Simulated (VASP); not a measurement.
# LaAs (Fm-3m) in VASP: notebook

Runs on LaAs. Level: PBEsol. Tasks: single point.

Everything below comes from runs of VASP 6.6.1. Logs are shortened: lines on timing, memory, paths and dates and some standing lists are left out, and cuts for length are marked.

## (1) The crystal as given

It takes space group Fm-3m (No. 225, cubic). Conventional cell: a = 6.151 Å, b = 6.151 Å, c = 6.151 Å, α = 90.00°, β = 90.00°, γ = 90.00°. La (site symmetry m-3m) has 6 As at 3.08 Å as nearest neighbours. As (site symmetry m-3m) has 6 La at 3.08 Å as nearest neighbours.

## (2) Single point, PBEsol

INCAR reads:

```
  ALGO = Normal
  EDIFF = 1E-6
  ENCUT = 520
  GGA = PS
  ISIF = 2
  ISMEAR = 0
  LASPH = True
  LCHARG = False
  LREAL = False
  LWAVE = False
  NBANDS = 15
  NELM = 100
  PREC = Accurate
  SIGMA = 0.1
```

KPOINTS reads:

```
k-points
0
Gamma
  6 6 6
```

POSCAR reads:

```
LaAs
1.0
    0.0000000000      3.0755000000      3.0755000000
    3.0755000000      0.0000000000      3.0755000000
    3.0755000000      3.0755000000      0.0000000000
La As
1 1
Direct
    0.5000000000      0.5000000000      0.5000000000
    0.0000000000      0.0000000000      0.0000000000
```

Potentials or basis: VASP PAW PBE potentials, release 64 (La, As).

Command:

```console
$ cat potpaw_PBE.64/La/POTCAR potpaw_PBE.64/As/POTCAR > POTCAR
$ mpirun -np 1 vasp_std > vasp.out
```

OUTCAR:

```text
EDIFF = 1E-6
   ENCUT = 520
   GGA = PS
   ISIF = 2
   ISMEAR = 0
   LASPH = True
   LREAL = False
   NELM = 100
   PREC = Accurate

 ion  position               nearest neighbor table
   1  0.500  0.500  0.500-   2 3.08   2 3.08   2 3.08   2 3.08   2 3.08   2 3.08
   2  0.000  0.000  0.000-   1 3.08   1 3.08   1 3.08   1 3.08   1 3.08   1 3.08

  LATTYP: Found a face centered cubic cell.
 ALAT       =     6.1510000000

  Lattice vectors:

 A1 = (   0.0000000000,   3.0755000000,   3.0755000000)
 A2 = (   3.0755000000,   0.0000000000,   3.0755000000)
 A3 = (   3.0755000000,   3.0755000000,   0.0000000000)

Analysis of symmetry for initial positions (statically):
=====================================================================
 Subroutine PRICEL returns:
 Original cell was already a primitive cell.

 Routine SETGRP: Setting up the symmetry group for a
 face centered cubic supercell.

 Subroutine GETGRP returns: Found 48 space group operations
 (whereof 48 operations were pure point group operations)
 out of a pool of 48 trial point group operations.

The static configuration has the point symmetry O_h .

Analysis of symmetry for dynamics (positions and initial velocities):
=====================================================================
 Subroutine PRICEL returns:
 Original cell was already a primitive cell.

 Routine SETGRP: Setting up the symmetry group for a
 face centered cubic supercell.

 Subroutine GETGRP returns: Found 48 space group operations
 (whereof 48 operations were pure point group operations)
 out of a pool of 48 trial point group operations.

The dynamic configuration has the point symmetry O_h .

 Subroutine INISYM returns: Found 48 space group operations
 (whereof 48 operations are pure point group operations),
 and found     1 'primitive' translations

----------------------------------------------------------------------------------------

                                     Primitive cell

  volume of cell :      58.1805

  direct lattice vectors                    reciprocal lattice vectors
     0.000000000  3.075500000  3.075500000    -0.162575191  0.162575191  0.162575191
     3.075500000  0.000000000  3.075500000     0.162575191 -0.162575191  0.162575191
     3.075500000  3.075500000  0.000000000     0.162575191  0.162575191 -0.162575191

  length of vectors
     4.349413811  4.349413811  4.349413811     0.281588491  0.281588491  0.281588491

  position of ions in fractional coordinates (direct lattice)
     0.500000000  0.500000000  0.500000000
     0.000000000  0.000000000  0.000000000

  ion indices of the primitive-cell ions
   primitive index   ion index
                 1           1
                 2           2

----------------------------------------------------------------------------------------

 KPOINTS: k-points

Automatic generation of k-mesh.
 Grid dimensions read from file:
 generate k-points for:    6    6    6

 Generating k-lattice:

  Cartesian coordinates                     Fractional coordinates (reciprocal lattice)
    -0.027095865  0.027095865  0.027095865     0.166666667  0.000000000  0.000000000
     0.027095865 -0.027095865  0.027095865     0.000000000  0.166666667  0.000000000
     0.027095865  0.027095865 -0.027095865     0.000000000  0.000000000  0.166666667

  Length of vectors
     0.046931415  0.046931415  0.046931415

  Shift w.r.t. Gamma in fractional coordinates (k-lattice)
     0.000000000  0.000000000  0.000000000

 Subroutine IBZKPT returns following result:
 ===========================================

 Found     16 irreducible k-points:

 Following reciprocal coordinates:
            Coordinates               Weight
  0.000000  0.000000  0.000000      1.000000
  0.166667  0.000000  0.000000      8.000000
  0.333333  0.000000  0.000000      8.000000
  0.500000  0.000000  0.000000      4.000000
  0.166667  0.166667  0.000000      6.000000
  0.333333  0.166667  0.000000     24.000000
[... 8 lines left out ...]
 -0.333333  0.333333  0.166667     24.000000
 -0.333333  0.500000  0.166667     12.000000
   k-points           NKPTS =     16   k-points in BZ     NKDIM =     16   number of bands    NBANDS=     15
   number of dos      NEDOS =    301   number of ions     NIONS =      2
   total plane-waves  NPLWV =  32768
   dimension x,y,z NGX =    32 NGY =   32 NGZ =   32
   dimension x,y,z NGXF=    64 NGYF=   64 NGZF=   64
   ions per type =               1   1
   NGX,Y,Z   is equivalent  to a cutoff of  12.23, 12.23, 12.23 a.u.
   NGXF,Y,Z  is equivalent  to a cutoff of  24.46, 24.46, 24.46 a.u.
 SYSTEM =  unknown system
   PREC   = accura    normal or accurate (medium, high low for compatibility)
   ISTART =      0    job   : 0-new  1-cont  2-samecut
   ICHARG =      2    charge: 1-file 2-atom 10-const
   ISPIN  =      1    spin polarized calculation?
   LNONCOLLINEAR =      F non collinear calculations
   LSORBIT =      F    spin-orbit coupling
   LASPH  =      T    aspherical Exc in radial PAW
   ENCUT  =  520.0 eV  38.22 Ry    6.18 a.u.   8.09  8.09  8.09*2*pi/ulx,y,z
   NELM   =    100;   NELMIN=  2; NELMDL= -5     # of ELM steps
   EDIFF  = 0.1E-05   stopping-criterion for ELM
   LREAL  =      F    real-space projection
   EDIFFG = 0.1E-04   stopping-criterion for IOM
   NSW    =      0    number of steps for IOM
   IBRION =     -1    ionic relax: 0-MD 1-quasi-New 2-CG
   NFREE  =      0    steps in history (QN), initial steepest desc. (CG)
   ISIF   =      2    stress and relaxation
   ISYM   =      2    0-nonsym 1-usesym 2-fastsym
   POTIM  = 0.5000    time-step for ionic-motion
   TEBEG  =    0.0;   TEEND  =   0.0 temperature during run
   PSTRESS=    0.0 pullay stress
   NELECT =      16.0000    total number of electrons
   NUPDOWN=      -1.0000    fix difference up-down
   EMIN   =  10.00;   EMAX   =-10.00  energy-range for DOS
   EFERMI =   0.00;   METHOD = LEGACY
   ISMEAR =     0;   SIGMA  =   0.10  broadening in eV -4-tet -1-fermi 0-gaus
   EFERMI_NEDOS =   21; number of points for ismear=-14 and -15
   IALGO  =     38    algorithm
   IMIX   =      4    mixing-type and parameters
     AMIX     =   0.40;   BMIX     =  1.00
     AMIX_MAG =   1.60;   BMIX_MAG =  1.00
  volume/ion in A,a.u.               =      29.09       196.31
  Fermi-wavevector in a.u.,A,eV,Ry     =   1.064606  2.011814 15.420665  1.133387
  Thomas-Fermi vector in A             =   2.200131
   LORBIT       =      0    0 simple, 1 ext, 2 COOP (PROOUT), +10 PAW based schemes
   GGA     = PS    functional components
   LHFCALC =     F    Hartree Fock is set to
   AEXX    =    0.0000 exact exchange contribution
   IVDW    =     0    specifies the selected vdW correction
   LEPSILON=     F    determine dielectric tensor
   LRPA    =     F    only Hartree local field effects (RPA)
 non-spin polarized calculation
 Gauss-broadening in eV      SIGMA  =   0.10
  energy-cutoff  :      520.00
  volume of cell :       58.18
 maximum number of plane-waves:      1588
   NGX = 17   NGY = 17   NGZ = 17

 number of electron      16.0000001 magnetization

 Free energy of the ion-electron system (eV)
  ---------------------------------------------------
  ext. energy  EPLUGINS =         0.00000000
  ---------------------------------------------------
  free energy    TOTEN  =       -13.52152016 eV

  energy without entropy =      -13.52086011  energy(sigma->0) =      -13.52119013

 E-fermi :   5.8445     XC(G=0):  -9.7769

 val. band max:        5.6906157591   @ k =   0.5000   0.5000   0.0000
 cond. band min:       5.9828442930   @ k =   0.3333   0.3333   0.0000
 fundamental gap:      0.2922285339
 Fermi energy:         5.8444679191

 k-point     1 :       0.0000    0.0000    0.0000
  band No.  band energies     occupation
      1     -26.1459      2.00000
      2      -9.7042      2.00000
      3      -9.7042      2.00000
      4      -9.7042      2.00000
      5      -4.0031      2.00000
      6       5.9958      0.03234
      7       5.9958      0.03234
      8       5.9958      0.03234
      9       7.4795      0.00000
     10       7.4795      0.00000
     11       7.4795      0.00000
     12       8.3210      0.00000
     13       8.3849      0.00000
     14       8.3849      0.00000
     15       8.8531      0.00000

 k-point     2 :       0.1667    0.0000    0.0000
  band No.  band energies     occupation
      1     -26.1364      2.00000
      2      -9.8729      2.00000
      3      -9.7131      2.00000
      4      -9.7131      2.00000
      5      -3.6815      2.00000
      6       4.7997      2.00000
      7       5.2956      2.00000
      8       5.2956      2.00000
      9       7.5098      0.00000
     10       7.8147      0.00000
     11       7.8147      0.00000
     12       8.5906      0.00000
     13       8.6312      0.00000
     14       8.6312      0.00000
     15       8.8562      0.00000

 k-point     3 :       0.3333    0.0000    0.0000
  band No.  band energies     occupation
      1     -26.1172      2.00000
      2     -10.1760      2.00000
      3      -9.7307      2.00000
      4      -9.7307      2.00000
      5      -3.0233      2.00000
      6       3.2967      2.00000
      7       4.4636      2.00000
      8       4.4636      2.00000
      9       7.8305      0.00000
     10       8.3364      0.00000
     11       8.3364      0.00000
     12       8.7196      0.00000
     13       8.7196      0.00000
     14       8.7713      0.00000
     15       8.8626      0.00000
[... 199 lines left out ...]
 k-point    15 :      -0.3333    0.3333    0.1667
  band No.  band energies     occupation
      1     -26.0982      2.00000
      2     -10.1271      2.00000
      3      -9.9369      2.00000
      4      -9.8297      2.00000
      5      -3.1356      2.00000
      6       3.6844      2.00000
      7       4.5942      2.00000
      8       4.6067      2.00000
      9       7.9844      0.00000
     10       8.0689      0.00000
     11       8.5859      0.00000
     12       8.6486      0.00000
     13       8.7221      0.00000
     14       8.7902      0.00000
     15       8.8270      0.00000

 k-point    16 :      -0.3333    0.5000    0.1667
  band No.  band energies     occupation
      1     -26.0950      2.00000
      2     -10.0630      2.00000
      3      -9.9360      2.00000
      4      -9.9107      2.00000
      5      -3.3724      2.00000
      6       4.4536      2.00000
      7       4.6830      2.00000
      8       4.8477      2.00000
      9       7.2111      0.00000
     10       8.3913      0.00000
     11       8.6240      0.00000
     12       8.6669      0.00000
     13       8.7032      0.00000
     14       8.7847      0.00000
     15       8.8601      0.00000

------------------------ aborting loop because EDIFF is reached ----------------------------------------

  FORCE on cell =-STRESS in cart. coord.  units (eV):
  Direction    XX          YY          ZZ          XY          YZ          ZX
  --------------------------------------------------------------------------------------
  -------------------------------------------------------------------------------------
  Total       -0.4544061     -0.4544061     -0.4544061      0.0000000     -0.0000000      0.0000000
  in kB      -12.5134625    -12.5134625    -12.5134625      0.0000000     -0.0000000      0.0000000
  external PRESSURE =     -12.5134625 kB  Pullay stress =       0.0000000 kB

 VOLUME and BASIS-vectors are now :
 -----------------------------------------------------------------------------
  energy-cutoff  :      520.00
  volume of cell :       58.18
      direct lattice vectors                 reciprocal lattice vectors
     0.000000000  3.075500000  3.075500000    -0.162575191  0.162575191  0.162575191
     3.075500000  0.000000000  3.075500000     0.162575191 -0.162575191  0.162575191
     3.075500000  3.075500000  0.000000000     0.162575191  0.162575191 -0.162575191

 POSITION                                       TOTAL-FORCE (eV/Angst)
 -----------------------------------------------------------------------------------
      3.07550      3.07550      3.07550         0.000000      0.000000      0.000000
      0.00000      0.00000      0.00000         0.000000      0.000000      0.000000
 -----------------------------------------------------------------------------------
    total drift:                                0.000000     -0.000000      0.000000

  FREE ENERGIE OF THE ION-ELECTRON SYSTEM (eV)
  ---------------------------------------------------
  free  energy   TOTEN  =       -13.5215201583 eV

  energy  without entropy=      -13.5208601098  energy(sigma->0) =      -13.52119013
```

Wall time 13 s (1 thread of Intel Xeon Platinum 8488C (Sapphire Rapids), shared host); peak memory 0.18 GiB.

Results:

* Free energy: -13.5215 eV
* Pressure: -1.3 GPa
* Band gap on the k mesh: none (metal or under the smearing width)

Caveat: the PAW data sets were made with another functional, which shifts forces and pressure a little. The run has no spin-orbit coupling, so splittings on La are missing.

## (3) Single point, PBEsol

INCAR reads:

```
SYSTEM = LaAs
PREC = Accurate
ENCUT = 520
EDIFF = 1E-7
ISMEAR = 0
SIGMA = 0.1
LREAL = .False.
LASPH = .True.
NELM = 100
ALGO = Normal
ISIF = 2
LWAVE = .False.
LCHARG = .True.
GGA = PS
LELF = .True.
LVHAR = .True.
NBANDS = 15
```

KPOINTS reads:

```
Automatic mesh
0
Gamma
  6 6 6
  0 0 0
```

POSCAR is that of step 2.

Potentials or basis: VASP PAW PBE potentials, release 64 (La, As).

Command:

```console
$ cat potpaw_PBE.64/La/POTCAR potpaw_PBE.64/As/POTCAR > POTCAR
$ mpirun -np 1 vasp_std > vasp.out
```

Wall time 15 s (1 thread of Intel Xeon Platinum 8488C (Sapphire Rapids), shared host); peak memory 0.18 GiB.

The run converged. Its results:

```
Free energy            : -13.5215 eV
Pressure               : -1.3 GPa
Band gap on the k mesh : none (metal or under the smearing width)
```

Levels at points of the mesh, in eV from the Fermi level:
```tsv
k point	band 6	band 7	band 8	band 9	band 10	band 11
(0.00, 0.00, 0.00)	0.15	0.15	0.15	1.64	1.64	1.64
(0.50, 0.00, 0.00)	-3.17	-1.69	-1.69	2.34	2.63	2.63
(0.50, 0.50, 0.00)	-1.11	-0.17	-0.15	-0.15	2.74	2.78
```

Caveat: the PAW data sets were made with another functional, which shifts forces and pressure a little.
